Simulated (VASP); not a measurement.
# GaFe3 (Pm-3m) in VASP: a series of runs

GaFe3 is run at these levels: PBEsol; tasks: relaxation of cell and atoms.

Program: VASP 6.6.1. These are calculated values, not measurements. Logs are shortened: lines on timing, memory, paths and dates and some standing lists are left out, and cuts for length are marked.

## (1) The cell of the first run

The structure is cubic, space group Pm-3m (No. 221). The conventional cell has a = 3.701 Å, b = 3.701 Å, c = 3.701 Å, α = 90.00°, β = 90.00°, γ = 90.00°. Ga (site symmetry m-3m) has 12 Fe at 2.62 Å within 3.5 Å. Fe (site symmetry 4/mmm) has 4 Ga at 2.62 Å and 8 Fe at 2.62 Å within 3.5 Å.

## (2) Relaxation of cell and atoms, PBEsol, collinear spin, ferromagnetic start, target pressure 10 GPa, at which the enthalpy is minimised

Input file INCAR:

```
SYSTEM = GaFe3
ALGO = Normal
EDIFF = 1E-6
EDIFFG = -0.01
ENCUT = 600
GGA = PS
IBRION = 2
ISIF = 3
ISMEAR = -1
ISPIN = 2
LASPH = .True.
LCHARG = .False.
LMAXMIX = 4
LORBIT = 11
LREAL = .False.
LWAVE = .False.
MAGMOM = 0 3.5 3.5 3.5
NELM = 150
NSW = 60
PREC = Accurate
PSTRESS = 100.0
SIGMA = 0.1
```

Input file KPOINTS:

```
k-points
0
Gamma
  5 5 5
  0 0 0
```

Input file POSCAR:

```
GaFe3
1.0
    3.7010000000      0.0000000000      0.0000000000
    0.0000000000      3.7010000000      0.0000000000
    0.0000000000      0.0000000000      3.7010000000
Ga Fe
1 3
Direct
    0.0000000000      0.0000000000      0.0000000000
    0.0000000000      0.5000000000      0.5000000000
    0.5000000000      0.0000000000      0.5000000000
    0.5000000000      0.5000000000      0.0000000000
```

Potentials or basis: VASP PAW PBE potentials, release 64 (Ga_d, Fe).

Command:

```sh
> cat potpaw_PBE.64/Ga_d/POTCAR potpaw_PBE.64/Fe/POTCAR > POTCAR
> mpirun -np 1 vasp_std > vasp.out
```

OUTCAR:

```text
SYSTEM = GaFe3
   EDIFF = 1E-6
   EDIFFG = -0.01
   ENCUT = 600
   GGA = PS
   IBRION = 2
   ISIF = 3
   ISMEAR = -1
   ISPIN = 2
   LASPH = .True.
   LORBIT = 11
   LREAL = .False.
   NELM = 150
   NSW = 60
   PREC = Accurate
   PSTRESS = 100.0

 ion  position               nearest neighbor table
   1  0.000  0.000  0.000-   2 2.62   3 2.62   4 2.62   2 2.62   3 2.62   2 2.62   4 2.62   2 2.62
                             3 2.62   4 2.62   3 2.62   4 2.62
   2  0.000  0.500  0.500-   1 2.62   3 2.62   4 2.62   1 2.62   4 2.62   1 2.62   3 2.62   1 2.62
                             3 2.62   4 2.62   4 2.62   3 2.62
   3  0.500  0.000  0.500-   1 2.62   2 2.62   4 2.62   1 2.62   4 2.62   2 2.62   4 2.62   4 2.62
                             1 2.62   2 2.62   1 2.62   2 2.62
   4  0.500  0.500  0.000-   1 2.62   2 2.62   3 2.62   2 2.62   3 2.62   1 2.62   3 2.62   3 2.62
                             1 2.62   2 2.62   2 2.62   1 2.62

  LATTYP: Found a simple cubic cell.
 ALAT       =     3.7010000000

  Lattice vectors:

 A1 = (   3.7010000000,   0.0000000000,   0.0000000000)
 A2 = (   0.0000000000,   3.7010000000,   0.0000000000)
 A3 = (   0.0000000000,   0.0000000000,   3.7010000000)

Analysis of symmetry for initial positions (statically):
=====================================================================
 Subroutine PRICEL returns:
 Original cell was already a primitive cell.

 Routine SETGRP: Setting up the symmetry group for a
 simple cubic supercell.

 Subroutine GETGRP returns: Found 48 space group operations
 (whereof 48 operations were pure point group operations)
 out of a pool of 48 trial point group operations.

The static configuration has the point symmetry O_h .

Analysis of symmetry for dynamics (positions and initial velocities):
=====================================================================
 Subroutine PRICEL returns:
 Original cell was already a primitive cell.

 Routine SETGRP: Setting up the symmetry group for a
 simple cubic supercell.

 Subroutine GETGRP returns: Found 48 space group operations
 (whereof 48 operations were pure point group operations)
 out of a pool of 48 trial point group operations.

The dynamic configuration has the point symmetry O_h .

Analysis of structural, dynamic, and magnetic symmetry:
=====================================================================
 Subroutine PRICEL returns:
 Original cell was already a primitive cell.

 Routine SETGRP: Setting up the symmetry group for a
 simple cubic supercell.

 Subroutine GETGRP returns: Found 48 space group operations
 (whereof 48 operations were pure point group operations)
 out of a pool of 48 trial point group operations.

The overall configuration has the point symmetry O_h .

 Subroutine INISYM returns: Found 48 space group operations
 (whereof 48 operations are pure point group operations),
 and found     1 'primitive' translations

----------------------------------------------------------------------------------------

                                     Primitive cell

  volume of cell :      50.6941

  direct lattice vectors                    reciprocal lattice vectors
     3.701000000  0.000000000  0.000000000     0.270197244  0.000000000  0.000000000
     0.000000000  3.701000000  0.000000000     0.000000000  0.270197244  0.000000000
     0.000000000  0.000000000  3.701000000     0.000000000  0.000000000  0.270197244

  length of vectors
     3.701000000  3.701000000  3.701000000     0.270197244  0.270197244  0.270197244

  position of ions in fractional coordinates (direct lattice)
     0.000000000  0.000000000  0.000000000
     0.000000000  0.500000000  0.500000000
     0.500000000  0.000000000  0.500000000
     0.500000000  0.500000000  0.000000000

  ion indices of the primitive-cell ions
   primitive index   ion index
                 1           1
                 2           2
                 3           3
                 4           4

----------------------------------------------------------------------------------------

 KPOINTS: k-points

Automatic generation of k-mesh.
 Grid dimensions read from file:
 generate k-points for:    5    5    5

 Generating k-lattice:

  Cartesian coordinates                     Fractional coordinates (reciprocal lattice)
     0.054039449  0.000000000  0.000000000     0.200000000  0.000000000  0.000000000
     0.000000000  0.054039449  0.000000000     0.000000000  0.200000000  0.000000000
     0.000000000  0.000000000  0.054039449     0.000000000  0.000000000  0.200000000

  Length of vectors
     0.054039449  0.054039449  0.054039449

  Shift w.r.t. Gamma in fractional coordinates (k-lattice)
     0.000000000  0.000000000  0.000000000

 Subroutine IBZKPT returns following result:
 ===========================================

 Found     10 irreducible k-points:

 Following reciprocal coordinates:
            Coordinates               Weight
  0.000000  0.000000  0.000000      1.000000
  0.200000  0.000000  0.000000      6.000000
  0.400000  0.000000  0.000000      6.000000
  0.200000  0.200000  0.000000     12.000000
  0.400000  0.200000  0.000000     24.000000
  0.400000  0.400000  0.000000     12.000000
  0.200000  0.200000  0.200000      8.000000
  0.400000  0.200000  0.200000     24.000000
  0.400000  0.400000  0.200000     24.000000
  0.400000  0.400000  0.400000      8.000000
   k-points           NKPTS =     10   k-points in BZ     NKDIM =     10   number of bands    NBANDS=     27
   number of dos      NEDOS =    301   number of ions     NIONS =      4
   total plane-waves  NPLWV =  27000
   dimension x,y,z NGX =    30 NGY =   30 NGZ =   30
   dimension x,y,z NGXF=    60 NGYF=   60 NGZF=   60
   ions per type =               1   3
   NGX,Y,Z   is equivalent  to a cutoff of  13.48, 13.48, 13.48 a.u.
   NGXF,Y,Z  is equivalent  to a cutoff of  26.95, 26.95, 26.95 a.u.
 SYSTEM =  GaFe3
   PREC   = accura    normal or accurate (medium, high low for compatibility)
   ISTART =      0    job   : 0-new  1-cont  2-samecut
   ICHARG =      2    charge: 1-file 2-atom 10-const
   ISPIN  =      2    spin polarized calculation?
   LNONCOLLINEAR =      F non collinear calculations
   LSORBIT =      F    spin-orbit coupling
   LASPH  =      T    aspherical Exc in radial PAW
   ENCUT  =  600.0 eV  44.10 Ry    6.64 a.u.   7.39  7.39  7.39*2*pi/ulx,y,z
   NELM   =    150;   NELMIN=  2; NELMDL= -5     # of ELM steps
   EDIFF  = 0.1E-05   stopping-criterion for ELM
   LREAL  =      F    real-space projection
   EDIFFG = -.1E-01   stopping-criterion for IOM
   NSW    =     60    number of steps for IOM
   IBRION =      2    ionic relax: 0-MD 1-quasi-New 2-CG
   NFREE  =      1    steps in history (QN), initial steepest desc. (CG)
   ISIF   =      3    stress and relaxation
   ISYM   =      2    0-nonsym 1-usesym 2-fastsym
   POTIM  = 0.5000    time-step for ionic-motion
   TEBEG  =    0.0;   TEEND  =   0.0 temperature during run
   PSTRESS=  100.0 pullay stress
   NELECT =      37.0000    total number of electrons
   NUPDOWN=      -1.0000    fix difference up-down
   EMIN   =  10.00;   EMAX   =-10.00  energy-range for DOS
   EFERMI =   0.00;   METHOD = LEGACY
   ISMEAR =    -1;   SIGMA  =   0.10  broadening in eV -4-tet -1-fermi 0-gaus
   EFERMI_NEDOS =   21; number of points for ismear=-14 and -15
   IALGO  =     38    algorithm
   IMIX   =      4    mixing-type and parameters
     AMIX     =   0.40;   BMIX     =  1.00
     AMIX_MAG =   1.60;   BMIX_MAG =  1.00
  volume/ion in A,a.u.               =      12.67        85.53
  Fermi-wavevector in a.u.,A,eV,Ry     =   1.473973  2.785406 29.559986  2.172598
  Thomas-Fermi vector in A             =   2.588801
   LORBIT       =     11    0 simple, 1 ext, 2 COOP (PROOUT), +10 PAW based schemes
   GGA     = PS    functional components
   LHFCALC =     F    Hartree Fock is set to
   AEXX    =    0.0000 exact exchange contribution
   IVDW    =     0    specifies the selected vdW correction
   LEPSILON=     F    determine dielectric tensor
   LRPA    =     F    only Hartree local field effects (RPA)
 conjugate gradient relaxation of ions
 spin polarized calculation
  energy-cutoff  :      600.00
  volume of cell :       50.69
 maximum number of plane-waves:      1743
 NGX is ok and might be reduce to    30
   NGX = 15   NGY = 15   NGZ = 15

--------------------------------------- Ionic step        1  -------------------------------------------

 number of electron      37.0000000 magnetization      10.5000000

 number of electron      37.0000008 magnetization       7.0911696

 Free energy of the ion-electron system (eV)
  ---------------------------------------------------
  ext. energy  EPLUGINS =         0.00000000
  ---------------------------------------------------
  free energy    TOTEN  =       -30.51520413 eV

  energy without entropy =      -30.43576624  energy(sigma->0) =      -30.47548518

------------------------ aborting loop because EDIFF is reached ----------------------------------------

  FORCE on cell =-STRESS in cart. coord.  units (eV):
  Direction    XX          YY          ZZ          XY          YZ          ZX
  --------------------------------------------------------------------------------------
  -------------------------------------------------------------------------------------
  Total       -4.1453505     -4.1453505     -4.1453505     -0.0000000     -0.0000000      0.0000000
  in kB     -131.0130594   -131.0130594   -131.0130594     -0.0000000     -0.0000000      0.0000000
  external PRESSURE =    -231.0130594 kB  Pullay stress =     100.0000000 kB
[... 225 lines left out ...]
  enthalpy is  TOTEN    =       -27.8725933376 eV   P V=        2.7634151328

--------------------------------------- Ionic step        7  -------------------------------------------

 number of electron      37.0000021 magnetization       6.3570745

 Free energy of the ion-electron system (eV)
  ---------------------------------------------------
  ext. energy  EPLUGINS =         0.00000000
  ---------------------------------------------------
  free energy    TOTEN  =       -30.63138703 eV

  energy without entropy =      -30.53177859  energy(sigma->0) =      -30.58158281

 E-fermi :   7.3724     XC(G=0): -13.6054

 val. band max:        7.3451547926   @ k =   0.2000   0.2000   0.2000
 cond. band min:       7.4299729837   @ k =   0.4000   0.0000   0.0000
 fundamental gap:      0.0848181910
 Fermi energy:         7.3723557378

 spin component 1

 k-point     1 :       0.0000    0.0000    0.0000
  band No.  band energies     occupation
      1      -7.2680      1.00000
      2      -7.2680      1.00000
      3      -7.2058      1.00000
      4      -7.2058      1.00000
      5      -7.2058      1.00000
      6      -3.7339      1.00000
[... 289 lines left out ...]
     26      13.0519      0.00000
     27      13.0519      0.00000
 Fermi energy:         7.3723557378

 spin component 2

 k-point     1 :       0.0000    0.0000    0.0000
  band No.  band energies     occupation
      1      -7.2764      1.00000
      2      -7.2764      1.00000
      3      -7.2063      1.00000
      4      -7.2063      1.00000
      5      -7.2063      1.00000
      6      -3.5666      1.00000
[... 320 lines left out ...]
  FREE ENERGIE OF THE ION-ELECTRON SYSTEM (eV)
  ---------------------------------------------------
  free  energy   TOTEN  =       -30.6313870253 eV

  energy  without entropy=      -30.5317785914  energy(sigma->0) =      -30.58158281

  enthalpy is  TOTEN    =       -27.8726800015 eV   P V=        2.7587070237

 reached required accuracy - stopping structural energy minimisation

 total charge

# of ion       s       p       d       tot
------------------------------------------
    1        0.905   1.031  10.057  11.993
    2        0.485   0.584   6.328   7.397
    3        0.485   0.584   6.328   7.397
    4        0.485   0.584   6.328   7.397
--------------------------------------------------
tot          2.360   2.784  29.040  34.184

 magnetization (x)

# of ion       s       p       d       tot
------------------------------------------
    1       -0.013  -0.124   0.027  -0.110
    2        0.003  -0.001   2.127   2.130
    3        0.003  -0.001   2.127   2.130
    4        0.003  -0.001   2.127   2.130
--------------------------------------------------
tot         -0.005  -0.126   6.409   6.278
```

Wall time 3.9 min (1 thread of Intel Xeon 8259CL, shared host); peak memory 0.21 GiB.

Results:

```
Free energy                                                : -30.6314 eV
Relaxed volume                                             : 11.05 Å³/atom
Relaxed cell                                               : a = 3.536 Å, b = 3.536 Å, c = 3.536 Å, α = 90.00°, β = 90.00°, γ = 90.00°
Space group after relaxing (to 0.1 Å)                      : Pm-3m (No. 221)
Energy change on relaxing (the run minimises the enthalpy) : -29.0 meV/atom
Ionic steps                                                : 7
Pressure after relaxing                                    : 10.0 GPa
Net moment                                                 : 6.36 μB per cell
Site moments                                               : Ga -0.11; Fe +2.13 μB
Valence electrons inside the program's atomic spheres      : Ga 11.99; Fe 7.40
```

The path:
```csv
step,energy change (eV),largest force (eV/Å),pressure (GPa),volume (Å³)
1,0.0000,0.0000,-13.10,50.69
2,0.9196,0.0000,52.28,38.43
3,-0.1281,0.0000,9.06,44.40
4,-0.1189,0.0000,9.77,44.24
5,-0.1111,0.0000,10.39,44.12
6,-0.1208,0.0000,9.67,44.27
7,-0.1162,0.0000,10.00,44.20
```

Final structure:
```
Ga Fe
1.0
     3.53567    0.00000    0.00000
     0.00000    3.53567    0.00000
     0.00000    0.00000    3.53567
Ga Fe
1 3
Direct
  0.00000 0.00000 0.00000
  0.00000 0.50000 0.50000
  0.50000 0.00000 0.50000
  0.50000 0.50000 0.00000
```

Caveat: the cell is relaxed towards a set pressure, so the run minimises the enthalpy, not the energy; the PAW data sets were made with another functional, which shifts forces and pressure a little.

## (3) Relaxation of cell and atoms, PBEsol, collinear spin, ferromagnetic start, target pressure 20 GPa, at which the enthalpy is minimised

Input file INCAR:

```
ALGO     = Normal         # electronic algorithm
EDIFF    = 1E-7           # SCF threshold, eV
EDIFFG   = -0.01          # ionic threshold
ENCUT    = 600            # plane-wave cutoff, eV
GGA      = PS             # functional
IBRION   = 2              # ionic algorithm
ISIF     = 3              # what is computed and relaxed
ISMEAR   = -1             # smearing method
ISPIN    = 2              # spin polarisation
LASPH    = True           # aspherical terms in the spheres
LCHARG   = False          # write CHGCAR
LMAXMIX  = 4              # l up to which the mixer works
LORBIT   = 11             # projections on sites
LREAL    = False          # projectors in reciprocal space
LWAVE    = False          # write WAVECAR
MAGMOM   = 0 3.5 3.5 3.5  # initial moments
NELM     = 150            # most SCF steps
NSW      = 60             # ionic steps
PREC     = Accurate       # precision mode
PSTRESS  = 200.0        
SIGMA    = 0.1            # smearing width, eV
```

Input file KPOINTS:

```
k-points
0
Gamma
  5 5 5
```

POSCAR is that of step 2.

Potentials or basis: VASP PAW PBE potentials, release 64 (Ga_d, Fe).

Command:

```sh
> cat potpaw_PBE.64/Ga_d/POTCAR potpaw_PBE.64/Fe/POTCAR > POTCAR
> mpirun -np 1 vasp_std > vasp.out
```

It took 5.1 min on 1 thread of Intel Xeon 8259CL, shared host; peak memory 0.21 GiB.

It converged, with:

- Free energy: -30.4682 eV
- Relaxed volume: 10.61 Å³/atom
- Relaxed cell: a = 3.488 Å, b = 3.488 Å, c = 3.488 Å, α = 90.00°, β = 90.00°, γ = 90.00°
- Space group after relaxing (to 0.1 Å): Pm-3m (No. 221)
- Energy change on relaxing (the run minimises the enthalpy): +11.8 meV/atom
- Ionic steps: 7
- Pressure after relaxing: 20.0 GPa
- Net moment: 6.07 μB per cell
- Site moments: Ga -0.10; Fe +2.02 μB
- Valence electrons inside the program's atomic spheres: Ga 12.07; Fe 7.50

Step by step:
```
step  energy change (eV)  largest force (eV/Å)  pressure (GPa)  volume (Å³)
   1              0.0000                0.0000          -13.08        50.69
   2              3.2719                0.0000          116.11        33.82
   3             -0.0085                0.0000           17.05        42.91
   4              0.0332                0.0000           19.30        42.55
   5              0.0521                0.0000           20.27        42.39
   6              0.0400                0.0000           19.66        42.49
   7              0.0470                0.0000           20.00        42.43
```

Final structure:
```yaml
crystal:
  lattice:
    - [3.48793, 0.00000, 0.00000]
    - [0.00000, 3.48793, 0.00000]
    - [0.00000, 0.00000, 3.48793]
  atoms:
    - { symbol: Ga, position: [0.00000, 0.00000, 0.00000] }
    - { symbol: Fe, position: [0.00000, 0.50000, 0.50000] }
    - { symbol: Fe, position: [0.50000, 0.00000, 0.50000] }
    - { symbol: Fe, position: [0.50000, 0.50000, 0.00000] }
```

Levels at points of the mesh, in eV from the Fermi level:
Spin up:
```csv
k point,band 18,band 19,band 20,band 21,band 22,band 23,band 24,band 25
"(0.00, 0.00, 0.00)",-0.19,0.29,0.29,0.29,0.42,0.42,0.42,6.78
```
Spin down:
```
           k point  band 13  band 14  band 15  band 16  band 17  band 18
(0.00, 0.00, 0.00)     0.41     0.41     0.41     0.59     0.59     0.59
```

Caveat: the cell is relaxed towards a set pressure, so the run minimises the enthalpy, not the energy; the volume moved by over 15 % at a fixed basis, so the end points are rough; the PAW data sets were made with another functional, which shifts forces and pressure a little.

(Part 1 of 2 ends here.)
